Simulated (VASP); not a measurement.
# YAu (Pm-3m) in VASP: a series of runs

One crystal, YAu, is run at these levels: PBEsol; tasks: single point.

Program: VASP 6.6.1. These are calculated values, not measurements. Logs are shortened: lines on timing, memory, paths and dates and some standing lists are left out, and cuts for length are marked.

## Step 1: The crystal as given

It takes space group Pm-3m (No. 221, cubic). Conventional cell: a = 3.486 Å, b = 3.486 Å, c = 3.486 Å, α = 90.00°, β = 90.00°, γ = 90.00°. Y (site symmetry m-3m) has 8 Au at 3.02 Å as nearest neighbours. Around Au (site symmetry m-3m) lie 8 Y at 3.02 Å.

## Step 2: Single point, PBEsol

File INCAR:

```
ALGO     = Normal         # electronic algorithm
EDIFF    = 1E-6           # SCF threshold, eV
ENCUT    = 520            # plane-wave cutoff, eV
GGA      = PS             # functional
ISIF     = 2              # what is computed and relaxed
ISMEAR   = 0              # smearing method
LASPH    = T              # aspherical terms in the spheres
LCHARG   = T              # write CHGCAR
LELF     = T              # ELF
LREAL    = F              # projectors in reciprocal space
LVHAR    = T            
LWAVE    = F              # write WAVECAR
NBANDS   = 18             # bands
NELM     = 100            # most SCF steps
PREC     = Accurate       # precision mode
SIGMA    = 0.1            # smearing width, eV
```

File KPOINTS:

```
k-points
0
Gamma
  8 8 8
```

File POSCAR:

```
YAu
1.0
    3.4863469609      0.0000000000      0.0000000000
    0.0000000000      3.4863469609      0.0000000000
    0.0000000000      0.0000000000      3.4863469609
Y Au
1 1
Direct
    0.5000000000      0.5000000000      0.5000000000
    0.0000000000      0.0000000000      0.0000000000
```

Potentials or basis: VASP PAW PBE potentials, release 64 (Y_sv, Au).

Started as:

```sh
$ cat potpaw_PBE.64/Y_sv/POTCAR potpaw_PBE.64/Au/POTCAR > POTCAR
$ mpirun -np 1 vasp_std > vasp.out
```

OUTCAR:

```text
EDIFF = 1E-6
   ENCUT = 520
   GGA = PS
   ISIF = 2
   ISMEAR = 0
   LASPH = T
   LREAL = F
   NELM = 100
   PREC = Accurate

 ion  position               nearest neighbor table
   1  0.500  0.500  0.500-   2 3.02   2 3.02   2 3.02   2 3.02   2 3.02   2 3.02   2 3.02   2 3.02

   2  0.000  0.000  0.000-   1 3.02   1 3.02   1 3.02   1 3.02   1 3.02   1 3.02   1 3.02   1 3.02

  LATTYP: Found a simple cubic cell.
 ALAT       =     3.4863469609

  Lattice vectors:

 A1 = (   3.4863469609,   0.0000000000,   0.0000000000)
 A2 = (   0.0000000000,   3.4863469609,   0.0000000000)
 A3 = (   0.0000000000,   0.0000000000,   3.4863469609)

Analysis of symmetry for initial positions (statically):
=====================================================================
 Subroutine PRICEL returns:
 Original cell was already a primitive cell.

 Routine SETGRP: Setting up the symmetry group for a
 simple cubic supercell.

 Subroutine GETGRP returns: Found 48 space group operations
 (whereof 48 operations were pure point group operations)
 out of a pool of 48 trial point group operations.

The static configuration has the point symmetry O_h .

Analysis of symmetry for dynamics (positions and initial velocities):
=====================================================================
 Subroutine PRICEL returns:
 Original cell was already a primitive cell.

 Routine SETGRP: Setting up the symmetry group for a
 simple cubic supercell.

 Subroutine GETGRP returns: Found 48 space group operations
 (whereof 48 operations were pure point group operations)
 out of a pool of 48 trial point group operations.

The dynamic configuration has the point symmetry O_h .

 Subroutine INISYM returns: Found 48 space group operations
 (whereof 48 operations are pure point group operations),
 and found     1 'primitive' translations

----------------------------------------------------------------------------------------

                                     Primitive cell

  volume of cell :      42.3752

  direct lattice vectors                    reciprocal lattice vectors
     3.486346961  0.000000000  0.000000000     0.286833184  0.000000000  0.000000000
     0.000000000  3.486346961  0.000000000     0.000000000  0.286833184  0.000000000
     0.000000000  0.000000000  3.486346961     0.000000000  0.000000000  0.286833184

  length of vectors
     3.486346961  3.486346961  3.486346961     0.286833184  0.286833184  0.286833184

  position of ions in fractional coordinates (direct lattice)
     0.500000000  0.500000000  0.500000000
     0.000000000  0.000000000  0.000000000

  ion indices of the primitive-cell ions
   primitive index   ion index
                 1           1
                 2           2

----------------------------------------------------------------------------------------

 KPOINTS: k-points

Automatic generation of k-mesh.
 Grid dimensions read from file:
 generate k-points for:    8    8    8

 Generating k-lattice:

  Cartesian coordinates                     Fractional coordinates (reciprocal lattice)
     0.035854148  0.000000000  0.000000000     0.125000000  0.000000000  0.000000000
     0.000000000  0.035854148  0.000000000     0.000000000  0.125000000  0.000000000
     0.000000000  0.000000000  0.035854148     0.000000000  0.000000000  0.125000000

  Length of vectors
     0.035854148  0.035854148  0.035854148

  Shift w.r.t. Gamma in fractional coordinates (k-lattice)
     0.000000000  0.000000000  0.000000000

 Subroutine IBZKPT returns following result:
 ===========================================

 Found     35 irreducible k-points:

 Following reciprocal coordinates:
            Coordinates               Weight
  0.000000  0.000000  0.000000      1.000000
  0.125000  0.000000  0.000000      6.000000
  0.250000  0.000000  0.000000      6.000000
  0.375000  0.000000  0.000000      6.000000
  0.500000  0.000000  0.000000      3.000000
  0.125000  0.125000  0.000000     12.000000
[... 16 lines left out ...]
  0.375000  0.375000  0.125000     24.000000
  0.500000  0.375000  0.125000     24.000000
 [... further k-points ...]
   k-points           NKPTS =     35   k-points in BZ     NKDIM =     35   number of bands    NBANDS=     18
   number of dos      NEDOS =    301   number of ions     NIONS =      2
   total plane-waves  NPLWV =  21952
   dimension x,y,z NGX =    28 NGY =   28 NGZ =   28
   dimension x,y,z NGXF=    56 NGYF=   56 NGZF=   56
   ions per type =               1   1
   NGX,Y,Z   is equivalent  to a cutoff of  13.35, 13.35, 13.35 a.u.
   NGXF,Y,Z  is equivalent  to a cutoff of  26.70, 26.70, 26.70 a.u.
 SYSTEM =  unknown system
   PREC   = accura    normal or accurate (medium, high low for compatibility)
   ISTART =      0    job   : 0-new  1-cont  2-samecut
   ICHARG =      2    charge: 1-file 2-atom 10-const
   ISPIN  =      1    spin polarized calculation?
   LNONCOLLINEAR =      F non collinear calculations
   LSORBIT =      F    spin-orbit coupling
[... 19 lines left out ...]
   EFERMI_NEDOS =   21; number of points for ismear=-14 and -15
   IALGO  =     38    algorithm
   IMIX   =      4    mixing-type and parameters
     AMIX     =   0.40;   BMIX     =  1.00
     AMIX_MAG =   1.60;   BMIX_MAG =  1.00
  volume/ion in A,a.u.               =      21.19       142.98
  Fermi-wavevector in a.u.,A,eV,Ry     =   1.315765  2.486436 23.554930  1.731239
  Thomas-Fermi vector in A             =   2.445925
   LORBIT       =      0    0 simple, 1 ext, 2 COOP (PROOUT), +10 PAW based schemes
   GGA     = PS    functional components
   LHFCALC =     F    Hartree Fock is set to
   AEXX    =    0.0000 exact exchange contribution
   IVDW    =     0    specifies the selected vdW correction
   LEPSILON=     F    determine dielectric tensor
   LRPA    =     F    only Hartree local field effects (RPA)
 non-spin polarized calculation
 Gauss-broadening in eV      SIGMA  =   0.10
  energy-cutoff  :      520.00
  volume of cell :       42.38
 maximum number of plane-waves:      1189
 NGX is ok and might be reduce to    28
   NGX = 13   NGY = 13   NGZ = 13

 number of electron      22.0000001 magnetization

 Free energy of the ion-electron system (eV)
  ---------------------------------------------------
  ext. energy  EPLUGINS =         0.00000000
  ---------------------------------------------------
  free energy    TOTEN  =       -12.45738285 eV

  energy without entropy =      -12.44989140  energy(sigma->0) =      -12.45363712

 E-fermi :   6.9502     XC(G=0): -11.5290

 val. band max:        6.9139413136   @ k =   0.5000   0.2500   0.2500
 cond. band min:       6.9881593272   @ k =   0.5000   0.1250   0.0000
 fundamental gap:      0.0742180136
 Fermi energy:         6.9502230769

 k-point     1 :       0.0000    0.0000    0.0000
  band No.  band energies     occupation
      1     -35.9260      2.00000
      2     -15.7898      2.00000
      3     -15.7898      2.00000
      4     -15.7898      2.00000
      5      -1.1316      2.00000
      6       0.7527      2.00000
[... 10 lines left out ...]
     17      12.7770      0.00000
     18      12.7770      0.00000

 k-point     2 :       0.1250    0.0000    0.0000
  band No.  band energies     occupation
      1     -35.9209      2.00000
      2     -15.8612      2.00000
      3     -15.7857      2.00000
      4     -15.7857      2.00000
      5      -0.8532      2.00000
      6       0.8181      2.00000
[... 10 lines left out ...]
     17      14.1757      0.00000
     18      14.1757      0.00000

 k-point     3 :       0.2500    0.0000    0.0000
  band No.  band energies     occupation
      1     -35.9086      2.00000
      2     -16.0289      2.00000
      3     -15.7759      2.00000
      4     -15.7759      2.00000
      5      -0.0957      2.00000
      6       0.9866      2.00000
[... 10 lines left out ...]
     17      16.1830      0.00000
     18      16.1830      0.00000

 k-point     4 :       0.3750    0.0000    0.0000
  band No.  band energies     occupation
      1     -35.8962      2.00000
      2     -16.1907      2.00000
      3     -15.7660      2.00000
      4     -15.7660      2.00000
      5       0.7770      2.00000
      6       1.1729      2.00000
[... 375 lines left out ...]
      4     -15.7989      2.00000
      5       1.0779      2.00000
      6       1.2218      2.00000
[... 10 lines left out ...]
     17      14.7692      0.00000
     18      16.4354      0.00000

 k-point    23 :       0.3750    0.3750    0.1250
  band No.  band energies     occupation
      1     -35.8647      2.00000
      2     -16.1180      2.00000
      3     -16.1040      2.00000
      4     -15.7890      2.00000
      5       0.8966      2.00000
      6       1.0968      2.00000
[... 10 lines left out ...]
     17      13.6875      0.00000
     18      16.0837      0.00000

 k-point    24 :       0.5000    0.3750    0.1250
  band No.  band energies     occupation
      1     -35.8601      2.00000
      2     -16.1689      2.00000
      3     -16.0994      2.00000
      4     -15.7822      2.00000
      5       0.8712      2.00000
      6       0.9841      2.00000
[... 10 lines left out ...]
     17      13.4826      0.00000
     18      15.6924      0.00000

 [... further k-points ...]
[... 5 lines left out ...]
  --------------------------------------------------------------------------------------
  -------------------------------------------------------------------------------------
  Total        1.3970752      1.3970752      1.3970752      0.0000000      0.0000000     -0.0000000
  in kB       52.8224498     52.8224498     52.8224498      0.0000000      0.0000000     -0.0000000
  external PRESSURE =      52.8224498 kB  Pullay stress =       0.0000000 kB

 VOLUME and BASIS-vectors are now :
 -----------------------------------------------------------------------------
  energy-cutoff  :      520.00
  volume of cell :       42.38
      direct lattice vectors                 reciprocal lattice vectors
     3.486346961  0.000000000  0.000000000     0.286833184  0.000000000  0.000000000
     0.000000000  3.486346961  0.000000000     0.000000000  0.286833184  0.000000000
     0.000000000  0.000000000  3.486346961     0.000000000  0.000000000  0.286833184

 POSITION                                       TOTAL-FORCE (eV/Angst)
 -----------------------------------------------------------------------------------
      1.74317      1.74317      1.74317         0.000000      0.000000      0.000000
      0.00000      0.00000      0.00000         0.000000      0.000000      0.000000
 -----------------------------------------------------------------------------------
    total drift:                               -0.000000      0.000000      0.000000

  FREE ENERGIE OF THE ION-ELECTRON SYSTEM (eV)
  ---------------------------------------------------
  free  energy   TOTEN  =       -12.4573828458 eV

  energy  without entropy=      -12.4498914000  energy(sigma->0) =      -12.45363712
```

It took 13 s on 1 thread of Intel Xeon 6975P-C (Granite Rapids), shared host; peak memory 0.18 GiB.

What came out:

```
Free energy            : -12.4574 eV
Pressure               : 5.3 GPa
Band gap on the k mesh : none (metal or under the smearing width)
```

Levels at points of the mesh, in eV from the Fermi level:
```
           k point  band 7  band 8  band 9  band 10  band 11  band 12  band 13  band 14  band 15  band 16
(0.00, 0.00, 0.00)   -6.20   -4.80   -4.80    -4.80     0.81     0.81     4.68     4.68     4.68     5.83
(0.50, 0.00, 0.00)   -4.96   -4.96   -4.61    -3.67    -3.14    -0.27     1.24     1.24     4.05     5.72
(0.50, 0.50, 0.00)   -5.41   -5.41   -4.01    -3.00     0.13     0.13     1.40     3.91     3.91     5.56
(0.50, 0.50, 0.50)   -5.38   -3.98   -3.98    -2.13    -2.13    -2.13    -0.06     5.73     5.73     7.37
```

Caveat: the PAW data sets were made with another functional, which shifts forces and pressure a little.

(Part 1 of 2 ends here.)
